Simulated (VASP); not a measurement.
# Si (P6/mmm) in VASP: notebook, part 2 of 2

VASP 6.6.1. Earlier steps stand in the parts before.

### Step 3. Single point, PBE (strain -0.025 along x and y, -0.050 along z, atoms carried along)

INCAR reads:

```
SYSTEM = Si
PREC = Accurate ; ENCUT = 520
EDIFF = 1E-7 ; ISMEAR = 0
SIGMA = 0.15 ; LREAL = .False.
LASPH = .True. ; NELM = 60
ALGO = Normal ; ISIF = 2
LWAVE = .False. ; LCHARG = .False.
GGA = PE ; NBANDS = 8
```

KPOINTS reads:

```
regular mesh
0
Gamma
  24 24 20
  0 0 0
```

POSCAR reads:

```
Si
1.0
    2.5550292445      0.0000000000      0.0000000000
   -1.2775146223      2.2127202332      0.0000000000
    0.0000000000      0.0000000000      2.3430366705
Si
1
Direct
    0.0000000000      0.0000000000      0.0000000000
```

Potentials or basis: VASP PAW PBE potentials, release 64 (Si).

The run is started by

```bash
> cat potpaw_PBE.64/Si/POTCAR > POTCAR
> mpirun -np 1 vasp_std > vasp.out
```

Run time: 30 s. Hardware: 1 thread of Intel Xeon 6975P-C (Granite Rapids), shared host; peak memory 0.16 GiB.

Results (log left out):

```
Free energy            : -5.0136 eV
Pressure               : 19.4 GPa
Band gap on the k mesh : none (metal or under the smearing width)
```

Stress tensor (GPa, compression positive):
```
15.71  0.00  0.00
 0.00 15.71  0.00
 0.00  0.00 26.79
```

Levels at points of the mesh, in eV from the Fermi level:
```csv
k point,band 1,band 2,band 3,band 4,band 5
"(0.00, 0.00, 0.00)",-15.11,7.79,9.62,10.95,10.95
"(0.50, 0.00, 0.00)",-8.14,-7.55,5.27,6.34,15.02
"(0.00, 0.00, 0.50)",-9.32,-7.93,15.48,15.48,15.64
"(0.50, 0.00, 0.50)",-2.94,-2.49,-1.36,0.99,9.76
```

Caveat: so large a pressure means that the cell lies far from this level's equilibrium, or that cutoff or potentials fall short.

### Step 4. Single point, PBE (strain -0.050 along x and y, +0.025 along z, atoms carried along)

INCAR reads:

```
PREC = Accurate
ENCUT = 520
EDIFF = 1E-6
ISMEAR = 0
SIGMA = 0.15
LREAL = False
LASPH = True
NELM = 100
ALGO = Normal
ISIF = 2
LWAVE = False
LCHARG = True
GGA = PE
LELF = True
LVHAR = True
NBANDS = 8
```

KPOINTS reads:

```
Automatic mesh
0
Gamma
  24 24 20
```

POSCAR reads:

```
Si
1.0
    2.4895156742      0.0000000000      0.0000000000
   -1.2447578371      2.1559838169      0.0000000000
    0.0000000000      0.0000000000      2.5280132497
Si
1
Direct
    0.0000000000      0.0000000000      0.0000000000
```

Potentials or basis: VASP PAW PBE potentials, release 64 (Si).

The run is started by

```bash
> cat potpaw_PBE.64/Si/POTCAR > POTCAR
> mpirun -np 1 vasp_std > vasp.out
```

OUTCAR:

```text
PREC = Accurate
   ENCUT = 520
   EDIFF = 1E-6
   ISMEAR = 0
   LREAL = False
   LASPH = True
   NELM = 100
   ISIF = 2
   GGA = PE

 ion  position               nearest neighbor table
   1  0.000  0.000  0.000-

  LATTYP: Found a hexagonal cell.
 ALAT       =     2.4895156742
 C/A-ratio  =     1.0154638815

  Lattice vectors:

 A1 = (   2.4895156742,   0.0000000000,   0.0000000000)
 A2 = (  -1.2447578371,   2.1559838169,   0.0000000000)
 A3 = (   0.0000000000,   0.0000000000,   2.5280132497)

Analysis of symmetry for initial positions (statically):
=====================================================================
 Subroutine PRICEL returns:
 Original cell was already a primitive cell.

 Routine SETGRP: Setting up the symmetry group for a
 hexagonal supercell.

 Subroutine GETGRP returns: Found 24 space group operations
 (whereof 24 operations were pure point group operations)
 out of a pool of 24 trial point group operations.

The static configuration has the point symmetry D_6h.

Analysis of symmetry for dynamics (positions and initial velocities):
=====================================================================
 Subroutine PRICEL returns:
[... 155 lines left out ...]
  energy without entropy =       -5.00471277  energy(sigma->0) =       -5.00651662

 E-fermi :  10.6958     XC(G=0): -11.3796

 val. band max:       10.6957574500   @ k =   0.4167   0.0833   0.4000
 cond. band min:      10.6999591224   @ k =   0.3750   0.2500   0.4000
 fundamental gap:      0.0042016724
 Fermi energy:        10.6957621030

 k-point     1 :       0.0000    0.0000    0.0000
  band No.  band energies     occupation
      1      -4.1848      2.00000
      2      16.9031      0.00000
      3      17.3112      0.00000
      4      23.5725      0.00000
      5      23.5725      0.00000
      6      24.1582      0.00000
      7      24.1582      0.00000
      8      29.8979      0.00000
[... 243 lines left out ...]
 k-point    24 :       0.4583    0.0417    0.0000
  band No.  band energies     occupation
      1       2.8858      2.00000
      2       4.1308      2.00000
      3      15.9685      0.00000
      4      19.2566      0.00000
      5      22.7146      0.00000
      6      24.5825      0.00000
      7      27.9018      0.00000
      8      29.0306      0.00000

 [... further k-points ...]
[... 5 lines left out ...]
  --------------------------------------------------------------------------------------
  -------------------------------------------------------------------------------------
  Total        1.8686991      1.8686991     -0.0236497      0.0000000      0.0000000      0.0000000
  in kB      220.6532080    220.6532080     -2.7925172      0.0000000      0.0000000      0.0000000
  external PRESSURE =     146.1712996 kB  Pullay stress =       0.0000000 kB

 VOLUME and BASIS-vectors are now :
 -----------------------------------------------------------------------------
  energy-cutoff  :      520.00
  volume of cell :       13.57
      direct lattice vectors                 reciprocal lattice vectors
     2.489515674  0.000000000  0.000000000     0.401684557  0.231912687  0.000000000
    -1.244757837  2.155983817  0.000000000     0.000000000  0.463825374  0.000000000
     0.000000000  0.000000000  2.528013250     0.000000000  0.000000000  0.395567547

 POSITION                                       TOTAL-FORCE (eV/Angst)
 -----------------------------------------------------------------------------------
      0.00000      0.00000      0.00000         0.000000      0.000000      0.000000
 -----------------------------------------------------------------------------------
    total drift:                                0.000000      0.000000      0.000000

  FREE ENERGIE OF THE ION-ELECTRON SYSTEM (eV)
  ---------------------------------------------------
  free  energy   TOTEN  =        -5.0083204740 eV

  energy  without entropy=       -5.0047127672  energy(sigma->0) =       -5.00651662
```

OSZICAR:

```text
N       E                     dE             d eps       ncg     rms          rms(c)
DAV:   1    -0.229069903867E+01   -0.22907E+01   -0.18574E+03 11760   0.383E+02
DAV:   2    -0.500286520675E+01   -0.27122E+01   -0.25946E+01 15584   0.318E+01
DAV:   3    -0.501883076694E+01   -0.15966E-01   -0.15940E-01 12568   0.254E+00
DAV:   4    -0.501884575813E+01   -0.14991E-04   -0.14992E-04 17256   0.837E-02
DAV:   5    -0.501884576446E+01   -0.63272E-08   -0.48014E-08 12696   0.808E-04    0.348E+00
DAV:   6    -0.501236835370E+01    0.64774E-02   -0.19554E-03 13448   0.214E-01    0.201E+00
DAV:   7    -0.500832550930E+01    0.40428E-02   -0.41548E-03 12992   0.338E-01    0.173E-01
DAV:   8    -0.500832274568E+01    0.27636E-05   -0.17687E-04 14776   0.780E-02    0.302E-02
DAV:   9    -0.500832080064E+01    0.19450E-05   -0.79723E-06 13448   0.179E-02    0.170E-02
DAV:  10    -0.500832047398E+01    0.32665E-06   -0.67500E-07  9152   0.479E-03
   1 F= -.50083205E+01 E0= -.50065166E+01  d E =-.360771E-02
```

Run time: 28 s. Hardware: 1 thread of Intel Xeon 6975P-C (Granite Rapids), shared host; peak memory 0.17 GiB.

Results:

```yaml
Free_energy: -5.0083 eV
Pressure: 14.6 GPa
Band_gap_on_the_k_mesh: none (metal or under the smearing width)
```

Levels at points of the mesh, in eV from the Fermi level:
| k point | band 1 | band 2 | band 3 | band 4 | band 5 | band 6 | band 7 |
| --- | --- | --- | --- | --- | --- | --- | --- |
| (0.00, 0.00, 0.00) | -14.88 | 6.21 | 6.62 | 12.88 | 12.88 | 13.46 | 13.46 |
| (0.50, 0.00, 0.00) | -7.25 | -7.23 | 6.60 | 7.20 | 12.16 | 13.66 | 17.69 |
| (0.00, 0.00, 0.50) | -10.54 | -7.84 | 15.67 | 15.67 | 16.12 | 16.12 | 18.64 |
| (0.50, 0.00, 0.50) | -3.86 | -2.12 | -1.70 | 1.18 | 9.83 | 13.20 | 13.79 |

### Step 5. Single point, PBE (strain -0.025 along x and y, -0.025 along z, atoms carried along)

INCAR reads:

```
SYSTEM = Si
ALGO = Normal
EDIFF = 1E-7
ENCUT = 520
GGA = PE
ISIF = 2
ISMEAR = 0
LASPH = .TRUE.
LCHARG = .TRUE.
LELF = .TRUE.
LREAL = .FALSE.
LVHAR = .TRUE.
LWAVE = .FALSE.
NBANDS = 8
NELM = 60
PREC = Accurate
SIGMA = 0.15
```

KPOINTS reads:

```
k-points
0
G
  24 24 20
  0 0 0
```

POSCAR reads:

```
Si
1.0
    2.5550292445      0.0000000000      0.0000000000
   -1.2775146223      2.2127202332      0.0000000000
    0.0000000000      0.0000000000      2.4046955302
Si
1
Direct
    0.0000000000      0.0000000000      0.0000000000
```

Potentials or basis: VASP PAW PBE potentials, release 64 (Si).

The run is started by

```bash
> cat potpaw_PBE.64/Si/POTCAR > POTCAR
> mpirun -np 1 vasp_std > vasp.out
```

OUTCAR:

```text
SYSTEM = Si
   EDIFF = 1E-7
   ENCUT = 520
   GGA = PE
   ISIF = 2
   ISMEAR = 0
   LASPH = .TRUE.
   LREAL = .FALSE.
   NELM = 60
   PREC = Accurate

 ion  position               nearest neighbor table
   1  0.000  0.000  0.000-

  LATTYP: Found a hexagonal cell.
 ALAT       =     2.5550292445
 C/A-ratio  =     0.9411616463

  Lattice vectors:

 A1 = (   2.5550292445,   0.0000000000,   0.0000000000)
 A2 = (  -1.2775146223,   2.2127202332,   0.0000000000)
[... 437 lines left out ...]
  band No.  band energies     occupation
      1       2.5368      2.00000
      2       3.8315      2.00000
      3      15.1123      0.00000
      4      18.4634      0.00000
      5      24.5582      0.00000
      6      26.5287      0.00000
      7      28.5743      0.00000
      8      30.5439      0.00000

 [... further k-points ...]
[... 5 lines left out ...]
  --------------------------------------------------------------------------------------
  -------------------------------------------------------------------------------------
  Total        1.1614716      1.1614716      1.2673158     -0.0000000      0.0000000      0.0000000
  in kB      136.8789663    136.8789663    149.3526513     -0.0000000      0.0000000      0.0000000
  external PRESSURE =     141.0368613 kB  Pullay stress =       0.0000000 kB

 VOLUME and BASIS-vectors are now :
 -----------------------------------------------------------------------------
  energy-cutoff  :      520.00
  volume of cell :       13.60
      direct lattice vectors                 reciprocal lattice vectors
     2.555029245  0.000000000  0.000000000     0.391384953  0.225966208  0.000000000
    -1.277514622  2.212720233  0.000000000     0.000000000  0.451932416  0.000000000
     0.000000000  0.000000000  2.404695530     0.000000000  0.000000000  0.415853062

 POSITION                                       TOTAL-FORCE (eV/Angst)
 -----------------------------------------------------------------------------------
      0.00000      0.00000      0.00000        -0.000000      0.000000      0.000000
 -----------------------------------------------------------------------------------
    total drift:                               -0.000000     -0.000000      0.000000

  FREE ENERGIE OF THE ION-ELECTRON SYSTEM (eV)
  ---------------------------------------------------
  free  energy   TOTEN  =        -5.0586281175 eV

  energy  without entropy=       -5.0542011913  energy(sigma->0) =       -5.05641465
```

stdout:

```text
POSCAR found type information on POSCAR Si
 POSCAR found :  1 types and       1 ions
 scaLAPACK will be used
 LDA part: xc-table for (Slater+PW92), standard interpolation
 POSCAR, INCAR and KPOINTS ok, starting setup
 FFT: planning ... GRIDC
 FFT: planning ... GRID_SOFT
 FFT: planning ... GRID
 WAVECAR not read
 entering main loop
```

It took 28 s on 1 thread of Intel Xeon 6975P-C (Granite Rapids), shared host; peak memory 0.17 GiB.

Results:

```
Free energy            : -5.0586 eV
Pressure               : 14.1 GPa
Band gap on the k mesh : none (metal or under the smearing width)
```

Levels at points of the mesh, in eV from the Fermi level:
| k point | band 1 | band 2 | band 3 | band 4 | band 5 |
| --- | --- | --- | --- | --- | --- |
| (0.00, 0.00, 0.00) | -14.87 | 7.52 | 8.53 | 11.20 | 11.20 |
| (0.50, 0.00, 0.00) | -7.86 | -7.34 | 5.50 | 6.55 | 13.92 |
| (0.00, 0.00, 0.50) | -9.58 | -7.79 | 15.25 | 15.25 | 15.49 |
| (0.50, 0.00, 0.50) | -3.16 | -2.28 | -1.65 | 1.10 | 9.54 |

### Step 6. Overview

```csv
cell,gap on the mesh (eV),pressure (GPa)
"strain -0.050 along x and y, +0.000 along z, atoms carried along",none,18.6
"strain -0.025 along x and y, -0.050 along z, atoms carried along",none,19.4
"strain -0.050 along x and y, +0.025 along z, atoms carried along",none,14.6
"strain -0.025 along x and y, -0.025 along z, atoms carried along",none,14.1
```

Alike in all rows: task single point; level PBE; potentials or basis VASP PAW PBE potentials, release 64 (Si); no spin polarisation; k mesh 24 × 24 × 20; cutoff (eV) 520; smearing gaussian 0.15 eV.

Caveats: so large a pressure means that the cell lies far from this level's equilibrium, or that cutoff or potentials fall short (some runs).

Total energies depend on the potentials used, so only differences within one code and one set of settings carry meaning.
